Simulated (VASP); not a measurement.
# Which magnetic order does CoPS3 take?

Wanted: the lowest of several collinear orders of CoPS3. The start is a computed cell from the Materials Project.

Method: PBE, DFT+U (Co d 3.5 eV), spin-polarised, from parallel moments; plane waves and PAW (Co, P, S), in the first sound run; inputs show where later runs differ, in VASP 6.6.1.

## 1. The starting structure

Symmetry: C2/m, No. 12, monoclinic system. The conventional cell has a = 5.770 Å, b = 9.993 Å, c = 6.860 Å, α = 90.00°, β = 106.34°, γ = 90.00°. Nearest to Co lie 6 S at 2.35 to 2.36 Å. Nearest to P lie 3 S at 2.07 to 2.08 Å and 1 P at 2.16 Å. Nearest to S lie 1 P at 2.07 Å and 2 Co at 2.35 Å. Nearest to S lie 1 P at 2.08 Å and 2 Co at 2.36 Å. Farther neighbours and most contacts between anions are not listed.

## 2. Magnetic order, 10 atoms, start order ferro

Each run starts from other signs of the moments at the same geometry and cutoff; gentle mixing helps it keep them. Any wave vector in a name is a fraction of the reciprocal vectors of the first cell as typed.

INCAR reads:

```
SYSTEM = CoPS3
PREC = Normal
ENCUT = 350
EDIFF = 1E-06
NELM = 150
ISMEAR = -1
SIGMA = 0.02
LREAL = .FALSE.
ALGO = Normal
GGA = PE
NBANDS = 42
ISPIN = 2
MAGMOM = 3 3 0 0 0 0 0 0 0 0
LDAU = .TRUE.
LDAUTYPE = 2
LDAUL = 2 -1 -1
LDAUU = 3.5 0 0
LDAUJ = 0 0 0
LDAUPRINT = 1
LASPH = .TRUE.
LMAXMIX = 4
LORBIT = 11
LWAVE = .FALSE.
LCHARG = .TRUE.
KPAR = 4
AMIX = 0.2
BMIX = 1E-04
AMIX_MAG = 0.8
BMIX_MAG = 1E-04
```

POSCAR reads:

```
CoPS3
1.0
    2.8852120000     -4.9964340000      0.0000000000
    2.8852120000      4.9964340000      0.0000000000
   -1.9294690000      0.0000000000      6.5826710000
Co P S
2 2 6
Direct
    0.3332840000      0.6667160000      0.5000000000
    0.6667160000      0.3332840000      0.5000000000
    0.0556550000      0.0556550000      0.6643210000
    0.9443450000      0.9443450000      0.3356790000
    0.0727000000      0.4273870000      0.7173930000
    0.5726130000      0.9273000000      0.2826070000
    0.2811000000      0.2811000000      0.2818470000
    0.7189000000      0.7189000000      0.7181530000
    0.4273870000      0.0727000000      0.7173930000
    0.9273000000      0.5726130000      0.2826070000
```

KPOINTS reads:

```
Automatic mesh
0
Gamma
6 6 6
0 0 0
```

Potentials, in the order of the species: Co, P and S (PBE family, release 64).

Started as:

```console
mpirun -np 4 vasp_std
```

Output:

```text
[banner, memory and clock lines left out]
running    4 mpi-ranks, on    1 nodes
 distrk:  each k-point on    1 cores,    4 groups
 distr:  one band on    1 cores,    1 groups

 POSCAR found type information on POSCAR CoP S
 POSCAR found :  3 types and      10 ions
 LDA part: xc-table for (Slater+PW92), standard interpolation
 POSCAR, INCAR and KPOINTS ok, starting setup
 FFT: planning ... GRIDC
 FFT: planning ... GRID_SOFT
 FFT: planning ... GRID
 WAVECAR not read
 entering main loop
       N       E                     dE             d eps       ncg     rms          rms(c)
DAV:   1     0.420884999581E+03    0.42088E+03   -0.21586E+04 11424   0.104E+03
DAV:   2     0.305130802950E+01   -0.41783E+03   -0.39657E+03 12326   0.274E+02
DAV:   3    -0.471502905776E+02   -0.50202E+02   -0.48749E+02 14766   0.107E+02
DAV:   4    -0.491508710309E+02   -0.20006E+01   -0.19634E+01 14448   0.233E+01
DAV:   5    -0.492299718284E+02   -0.79101E-01   -0.78762E-01 15892   0.453E+00    0.347E+01
DAV:   6    -0.484670213116E+02    0.76295E+00   -0.49091E+01 15810   0.794E+01    0.332E+01
DAV:   7    -0.460890105813E+02    0.23780E+01   -0.83824E+00 15396   0.551E+01    0.202E+01
DAV:   8    -0.470748400615E+02   -0.98583E+00   -0.62686E+00 16708   0.170E+01    0.132E+01
DAV:   9    -0.472033442015E+02   -0.12850E+00   -0.17508E+00 16606   0.171E+01    0.670E+00
DAV:  10    -0.473048162539E+02   -0.10147E+00   -0.62935E-01 16996   0.100E+01    0.321E+00
DAV:  11    -0.474427531876E+02   -0.13794E+00   -0.28832E-01 16802   0.526E+00    0.149E+00
DAV:  12    -0.474946502547E+02   -0.51897E-01   -0.73703E-02 14854   0.204E+00    0.844E-01
DAV:  13    -0.475134008932E+02   -0.18751E-01   -0.91509E-03 16238   0.826E-01    0.635E-01
DAV:  14    -0.475272992383E+02   -0.13898E-01   -0.50065E-03 17654   0.826E-01    0.353E-01
DAV:  15    -0.475319394217E+02   -0.46402E-02   -0.41550E-03 16786   0.598E-01    0.161E-01
DAV:  16    -0.475322741919E+02   -0.33477E-03   -0.11318E-03 13232   0.422E-01    0.761E-02
DAV:  17    -0.475324032879E+02   -0.12910E-03   -0.25798E-04 15034   0.126E-01    0.569E-02
DAV:  18    -0.475324332028E+02   -0.29915E-04   -0.57918E-05 15912   0.674E-02    0.319E-02
DAV:  19    -0.475324477310E+02   -0.14528E-04   -0.41267E-05 15932   0.732E-02    0.169E-02
DAV:  20    -0.475324512624E+02   -0.35314E-05   -0.98212E-06 14402   0.276E-02    0.737E-03
DAV:  21    -0.475324524799E+02   -0.12175E-05   -0.21218E-06  6442   0.123E-02    0.482E-03
DAV:  22    -0.475324533504E+02   -0.87042E-06   -0.18451E-06  6786   0.984E-03
   1 F= -.47532453E+02 E0= -.47532453E+02  d E =-.572968E-10  mag=     5.9999
```

It took 74 s on 4 MPI ranks of Intel Xeon 6975P-C (Granite Rapids), shared host; peak memory 1.9 GiB; 4.9 min of CPU time.

Lines that name or quote the potential files are left out of all logs, and their timing lines are given in words.

OUTCAR, selected parts (step 2):

```text
ion  position               nearest neighbor table
   1  0.333  0.667  0.500-   9 2.35  10 2.35   5 2.35   6 2.35   7 2.36   8 2.36
   2  0.667  0.333  0.500-   5 2.35   6 2.35   9 2.35  10 2.35   7 2.36   8 2.36
   3  0.056  0.056  0.664-   5 2.07   9 2.07   8 2.08   4 2.16
   4  0.944  0.944  0.336-   6 2.07  10 2.07   7 2.08   3 2.16
   5  0.073  0.427  0.717-   3 2.07   2 2.35   1 2.35
   6  0.573  0.927  0.283-   4 2.07   2 2.35   1 2.35
   7  0.281  0.281  0.282-   4 2.08   2 2.36   1 2.36
   8  0.719  0.719  0.718-   3 2.08   2 2.36   1 2.36
   9  0.427  0.073  0.717-   3 2.07   1 2.35   2 2.35
  10  0.927  0.573  0.283-   4 2.07   1 2.35   2 2.35

  LATTYP: Found a base centered monoclinic cell.
 ALAT       =     5.7704240000
 B/A-ratio  =     1.7317389502
 C/A-ratio  =     1.1887552063
 COS(beta)  =    -0.2812792192

 Subroutine GETGRP returns: Found  4 space group operations
 (whereof  4 operations were pure point group operations)

The static configuration has the point symmetry C_2h.

 Found     68 irreducible k-points:

   k-points           NKPTS =     68   k-points in BZ     NKDIM =     68   number of bands    NBANDS=     42

   dimension x,y,z NGX =    28 NGY =   28 NGZ =   32
   dimension x,y,z NGXF=    56 NGYF=   56 NGZF=   64

   ENCUT  =  350.0 eV  25.72 Ry    5.07 a.u.   8.80  8.80 10.46*2*pi/ulx,y,z

   NELECT =      64.0000    total number of electrons

 k-points in reciprocal lattice and weights: Automatic mesh
   0.00000000  0.00000000  0.00000000       0.005
   0.16666667  0.00000000  0.00000000       0.019
   0.33333333  0.00000000  0.00000000       0.019
   0.50000000  0.00000000  0.00000000       0.009
   0.16666667  0.16666667  0.00000000       0.009
   0.33333333  0.16666667  0.00000000       0.019
   0.50000000  0.16666667 -0.00000000       0.019
  -0.33333333  0.16666667 -0.00000000       0.019
  -0.16666667  0.16666667  0.00000000       0.009
[...]
-0.33333333  0.33333333  0.50000000       0.009
   0.50000000  0.50000000  0.50000000       0.005

atom =   1  type =  1  l = 2

 onsite density matrix

spin component  1

  0.9545  0.0258  0.0000 -0.0000 -0.0000
  0.0258  0.9771 -0.0000  0.0000 -0.0000
  0.0000 -0.0000  0.9582 -0.0001 -0.0002
 -0.0000  0.0000 -0.0001  0.9770 -0.0258
 -0.0000 -0.0000 -0.0002 -0.0258  0.9548

spin component  2

  0.5859 -0.3252 -0.0000  0.0000  0.0000
 -0.3252  0.5923 -0.0000  0.0000  0.0000
 -0.0000 -0.0000  0.0582  0.0019  0.0017
  0.0000  0.0000  0.0019  0.5942  0.3241
  0.0000  0.0000  0.0017  0.3241  0.5865

 occupancies and eigenvectors

  o =  0.0582  v =  0.0000  0.0000  0.0000  0.0000  0.0000  0.0000 -0.0000  1.0000 -0.0027 -0.0015      0.0000  0.0000  0.0000  0.0000  0.0000  0.0000  0.0000  0.0000  0.0000  0.0000
  o =  0.2639  v =  0.0000  0.0000  0.0000  0.0000  0.0000 -0.7105 -0.7037 -0.0000  0.0000  0.0000      0.0000  0.0000  0.0000  0.0000  0.0000  0.0000  0.0000  0.0000  0.0000  0.0000
  o =  0.2662  v =  0.0000  0.0000  0.0000  0.0000  0.0000  0.0000  0.0000 -0.0008 -0.7029  0.7113      0.0000  0.0000  0.0000  0.0000  0.0000  0.0000  0.0000  0.0000  0.0000  0.0000
  o =  0.9143  v =  0.0000  0.0000  0.0000  0.0000  0.0000  0.7037 -0.7105 -0.0000  0.0000  0.0000      0.0000  0.0000  0.0000  0.0000  0.0000  0.0000  0.0000  0.0000  0.0000  0.0000
  o =  0.9145  v =  0.0000  0.0000  0.0000  0.0000  0.0000  0.0000  0.0000  0.0030  0.7113  0.7029      0.0000  0.0000  0.0000  0.0000  0.0000  0.0000  0.0000  0.0000  0.0000  0.0000
  o =  0.9376  v = -0.8368  0.5475  0.0000 -0.0000 -0.0000  0.0000  0.0000  0.0000  0.0000  0.0000      0.0000  0.0000  0.0000  0.0000  0.0000  0.0000  0.0000  0.0000  0.0000  0.0000
  o =  0.9377  v =  0.0000  0.0000  0.0105  0.5500  0.8351  0.0000  0.0000  0.0000  0.0000  0.0000      0.0000  0.0000  0.0000  0.0000  0.0000  0.0000  0.0000  0.0000  0.0000  0.0000
  o =  0.9582  v =  0.0000  0.0000 -0.9999  0.0063  0.0084  0.0000  0.0000  0.0000  0.0000  0.0000      0.0000  0.0000  0.0000  0.0000  0.0000  0.0000  0.0000  0.0000  0.0000  0.0000
  o =  0.9940  v = -0.5475 -0.8368 -0.0000  0.0000  0.0000  0.0000  0.0000  0.0000  0.0000  0.0000      0.0000  0.0000  0.0000  0.0000  0.0000  0.0000  0.0000  0.0000  0.0000  0.0000
  o =  0.9940  v =  0.0000 -0.0000  0.0006  0.8352 -0.5500  0.0000  0.0000  0.0000  0.0000  0.0000      0.0000  0.0000  0.0000  0.0000  0.0000  0.0000  0.0000  0.0000  0.0000  0.0000

atom =   2  type =  1  l = 2

 onsite density matrix

spin component  1

spin component  2

 occupancies and eigenvectors

 average (electrostatic) potential at core
       1 -83.8315       2 -83.8315       3 -85.2432       4 -85.2432       5 -86.5549
       6 -86.5549       7 -86.5734       8 -86.5734       9 -86.5549      10 -86.5549

 E-fermi :   5.7574

 spin component 1
 k-point     1 :       0.0000    0.0000    0.0000
  band No.  band energies     occupation
    ...
     31       3.7211      1.00000
     32       4.1634      1.00000
     33       4.2405      1.00000
     34       5.0074      1.00000
     35       5.0278      1.00000
     36       6.9108      0.00000
     37       7.4007      0.00000
     38       8.3903      0.00000
     39       8.4774      0.00000
     40       8.8175      0.00000
    ...

 k-point     2 :       0.1667    0.0000    0.0000
  band No.  band energies     occupation
    ...
     31       3.4882      1.00000
     32       4.2928      1.00000
     33       4.3780      1.00000
     34       4.5194      1.00000
     35       4.9032      1.00000
     36       7.2341      0.00000
     37       7.6490      0.00000
     38       8.5288      0.00000
     39       8.5614      0.00000
     40       8.7261      0.00000
    ...

 k-point     3 :       0.3333    0.0000    0.0000
  band No.  band energies     occupation
    ...
     31       3.4128      1.00000
     32       4.1427      1.00000
     33       4.2762      1.00000
     34       4.6343      1.00000
     35       4.8265      1.00000
     36       7.3566      0.00000
     37       7.4835      0.00000
     38       8.4115      0.00000
     39       8.6296      0.00000
     40       8.8947      0.00000
    ...

 k-point     4 :       0.5000    0.0000    0.0000
  band No.  band energies     occupation
    ...
     31       3.5782      1.00000
     32       3.9624      1.00000
     33       4.1444      1.00000
     34       4.7643      1.00000
     35       4.9839      1.00000
     36       7.1131      0.00000
     37       7.3097      0.00000
     38       8.2558      0.00000
     39       8.6315      0.00000
     40       8.6366      0.00000
    ...

 k-point     5 :       0.1667    0.1667    0.0000
  band No.  band energies     occupation
    ...
     31       3.3642      1.00000
     32       3.8527      1.00000
     33       4.5292      1.00000
     34       4.5392      1.00000
     35       4.8469      1.00000
     36       7.2654      0.00000
     37       7.4302      0.00000
     38       8.5895      0.00000
     39       8.6776      0.00000
     40       8.7379      0.00000
    ...

 k-point     6 :       0.3333    0.1667    0.0000
  band No.  band energies     occupation
    ...
     31       3.4677      1.00000
     32       4.0472      1.00000
     33       4.2820      1.00000
     34       4.6577      1.00000
     35       5.0164      1.00000
     36       6.9590      0.00000
     37       7.1725      0.00000
     38       8.1652      0.00000
     39       8.5264      0.00000
     40       8.6618      0.00000
    ...

  Total        7.3016658      7.2873785     10.2549700      0.0000000      0.0000000      0.0060669
  in kB       61.6399823     61.5193696     86.5715010      0.0000000      0.0000000      0.0512159
  external PRESSURE =      69.9102843 kB  Pullay stress =       0.0000000 kB

  energy-cutoff  :      350.00
  volume of cell :      189.79
      direct lattice vectors                 reciprocal lattice vectors
     2.885212000 -4.996434000  0.000000000     0.173297491 -0.100071371  0.050795815
     2.885212000  4.996434000  0.000000000     0.173297491  0.100071371  0.050795815
    -1.929469000  0.000000000  6.582671000     0.000000000  0.000000000  0.151914018

 POSITION                                       TOTAL-FORCE (eV/Angst)
 -----------------------------------------------------------------------------------
      1.92048      1.66597      3.29134         0.000000     -0.008795      0.000000
      1.92048     -1.66597      3.29134         0.000000      0.008795      0.000000
     -0.96063      0.00000      4.37301        -0.008166      0.000000      0.009028
      4.80159      0.00000      2.20966         0.008166      0.000000     -0.009028
      0.05867      1.77217      4.72236        -0.471389     -0.843536      1.160746
      3.78229      1.77217      1.86031         0.471389     -0.843536     -1.160746
      1.07825      0.00000      1.85531        -0.967630      0.000000     -1.140359
      2.76270      0.00000      4.72736         0.967630      0.000000      1.140359
      0.05867     -1.77217      4.72236        -0.471389      0.843536      1.160746
      3.78229     -1.77217      1.86031         0.471389      0.843536     -1.160746
 -----------------------------------------------------------------------------------
    total drift:                               -0.000000     -0.000000      0.000000

  FREE ENERGIE OF THE ION-ELECTRON SYSTEM (eV)
  ---------------------------------------------------
  free  energy   TOTEN  =       -47.5324533504 eV

  energy  without entropy=      -47.5324533503  energy(sigma->0) =      -47.53245335

 total charge
# of ion       s       p       d       tot
------------------------------------------
    1        0.382   0.488   7.211   8.081
    2        0.382   0.488   7.211   8.081
    3        1.001   1.418   0.000   2.419
    4        1.001   1.418   0.000   2.419
    5        1.360   2.371   0.000   3.732
    6        1.360   2.371   0.000   3.732
    7        1.360   2.372   0.000   3.731
    8        1.360   2.372   0.000   3.731
    9        1.360   2.371   0.000   3.732
   10        1.360   2.371   0.000   3.732
--------------------------------------------------
tot         10.927  18.040  14.423  43.390

 magnetization (x)
# of ion       s       p       d       tot
------------------------------------------
    1        0.014   0.013   2.403   2.431
    2        0.014   0.013   2.403   2.431
    3        0.002   0.016   0.000   0.017
    4        0.002   0.016   0.000   0.017
    5        0.013   0.084   0.000   0.096
    6        0.013   0.084   0.000   0.096
    7        0.013   0.083   0.000   0.096
    8        0.013   0.083   0.000   0.096
    9        0.013   0.084   0.000   0.096
   10        0.013   0.084   0.000   0.096
--------------------------------------------------
tot          0.107   0.560   4.807   5.474

[... 6 further parts left out ...]
```

The magnetic state follows from one typed start and may not be the lowest. The gap is read on the k-mesh alone, so it is an upper bound where the band edges lie off the mesh.

This step gave:

| Property | Result |
| --- | --- |
| electronic cycles | 22 |
| electrons | 64 |
| free energy (TOTEN) | -47.53 eV |
| Fermi energy | 5.757 eV |
| moment of the cell, from the last line of the log | 6.000 μB |
| metallic | no |
| gap on the k-mesh | 0.7831 eV |
| least direct gap on the k-mesh | 0.8731 eV |

Spin moment in the PAW sphere by atom:

```tsv
atom	spin moment in the PAW sphere (μB)
Co1	2.43
Co2	2.43
P3	0.02
P4	0.02
S5	0.10
S6	0.10
S7	0.10
S8	0.10
S9	0.10
S10	0.10
```

Force by atom:

```tsv
atom	x (eV/Å)	y (eV/Å)	z (eV/Å)	size
Co1	0.00	-0.01	0.00	0.01
Co2	0.00	0.01	0.00	0.01
P3	-0.01	0.00	0.01	0.01
P4	0.01	0.00	-0.01	0.01
S5	-0.47	-0.84	1.16	1.51
S6	0.47	-0.84	-1.16	1.51
S7	-0.97	0.00	-1.14	1.50
S8	0.97	0.00	1.14	1.50
S9	-0.47	0.84	1.16	1.51
S10	0.47	0.84	-1.16	1.51
```

Spin density in the ac plane of the conventional cell at fractional y = 0.000, with atoms of P and S within 0.2 Å of it.

Ten even steps from '0' (-0.009 e/Å³) to '9' (0.053 e/Å³), each cell a mean:
```
1111111111111111
2222111111112222
2332221111124432
4553222111235533
4653222122302322
1223221124524310
1122211124799521
2222111112576322
2211110001122222
2211110000111112
2223432100111122
1136985211112221
0136866311122211
2122024211223344
3235222211223465
3345421111223343
2233211111122222
1222111111111111
1111111111111111
```
Columns run along a (5.8 Å), rows up along c (6.9 Å), edges of the conventional cell, whose origin can differ from the input's. Atoms in or near the plane, at fractional coordinates: P at (0.06, 0.66), P at (0.94, 0.34), S at (0.28, 0.28), S at (0.72, 0.72).

Valence density in the ac plane of the conventional cell at fractional y = 0.000, with atoms of P and S within 0.2 Å of it. It is the smooth field of the valence electrons, not physical close to the nuclei.

Values in e/Å³, 19 rows by 16 columns, each cell a mean:
```
 0.0  0.0  0.0  0.0  0.0  0.0  0.0  0.0  0.0  0.0  0.0  0.0  0.1  0.1  0.1  0.0
 0.1  0.0  0.0  0.0  0.0  0.0  0.0  0.0  0.0  0.0  0.1  0.2  0.2  0.2  0.1  0.1
 0.1  0.1  0.1  0.1  0.1  0.0  0.0  0.0  0.0  0.1  0.3  0.6  0.7  0.5  0.3  0.2
 0.4  0.4  0.4  0.3  0.2  0.1  0.0  0.0  0.1  0.3  0.8  1.1  1.1  0.9  0.6  0.4
 0.6  0.5  0.6  0.5  0.2  0.1  0.1  0.1  0.2  0.6  0.9  0.6  0.6  1.1  0.8  0.7
 0.3  0.0  0.5  0.5  0.2  0.1  0.1  0.1  0.3  0.8  0.8  0.2  0.6  1.1  1.0  0.9
 0.1  0.0  0.5  0.4  0.2  0.1  0.1  0.1  0.3  0.8  1.1  1.0  1.0  0.9  0.8  0.7
 0.7  0.6  0.5  0.3  0.1  0.1  0.1  0.1  0.3  0.6  0.8  0.8  0.6  0.5  0.6  0.7
 0.9  0.7  0.4  0.2  0.1  0.1  0.1  0.1  0.2  0.3  0.3  0.3  0.2  0.3  0.4  0.8
 0.9  0.6  0.3  0.2  0.2  0.2  0.2  0.2  0.2  0.1  0.1  0.1  0.1  0.2  0.5  0.8
 0.9  0.6  0.4  0.3  0.4  0.5  0.5  0.3  0.2  0.1  0.1  0.1  0.1  0.3  0.6  0.9
 0.5  0.7  0.6  0.7  0.9  1.0  0.9  0.4  0.2  0.1  0.1  0.1  0.2  0.5  0.5  0.3
 0.5  0.9  1.0  1.1  0.7  0.8  1.0  0.5  0.2  0.1  0.1  0.1  0.3  0.6  0.2 -0.2
 0.8  0.9  1.1  0.9  0.1  0.5  0.9  0.4  0.1  0.1  0.1  0.2  0.4  0.6  0.4  0.4
 0.5  0.6  0.9  1.0  0.9  1.0  0.7  0.2  0.1  0.0  0.1  0.1  0.3  0.5  0.5  0.5
 0.2  0.3  0.6  0.9  1.0  0.7  0.3  0.1  0.0  0.0  0.0  0.1  0.2  0.2  0.2  0.2
 0.1  0.2  0.3  0.4  0.4  0.2  0.1  0.0  0.0  0.0  0.0  0.0  0.1  0.1  0.1  0.1
 0.0  0.1  0.1  0.1  0.1  0.1  0.0  0.0  0.0  0.0  0.0  0.0  0.0  0.0  0.0  0.0
 0.0  0.0  0.0  0.0  0.0  0.0  0.0  0.0  0.0  0.0  0.0  0.0  0.0  0.0  0.0  0.0
```
Columns run along a (5.8 Å), rows up along c (6.9 Å), edges of the conventional cell, whose origin can differ from the input's. Atoms in or near the plane, at fractional coordinates: P at (0.06, 0.66), P at (0.94, 0.34), S at (0.28, 0.28), S at (0.72, 0.72).

The largest moment at the end is 2.43 μB, and the moments of the cell sum to 6.00 μB.

(Continued in part 2 of 3.)

[Lines on the potential files, build, host, timing and source positions are cut from VASP's logs without a mark.]

[Logs are printed without paths, hosts, clocks, repeated set-up lines and the standing remarks that a program may print on its own settings, such as how far it seeks lower states.]

[Hosts, paths, dates, database ids (printed as entryN), source tags and the programs' standing remarks are cut or masked in the printed files.]

[Runs that stopped without an error message from VASP are left out.]

[In band tables of VASP the shares of atoms and orbitals are scaled to a sum of 1 inside the atoms' spheres.]
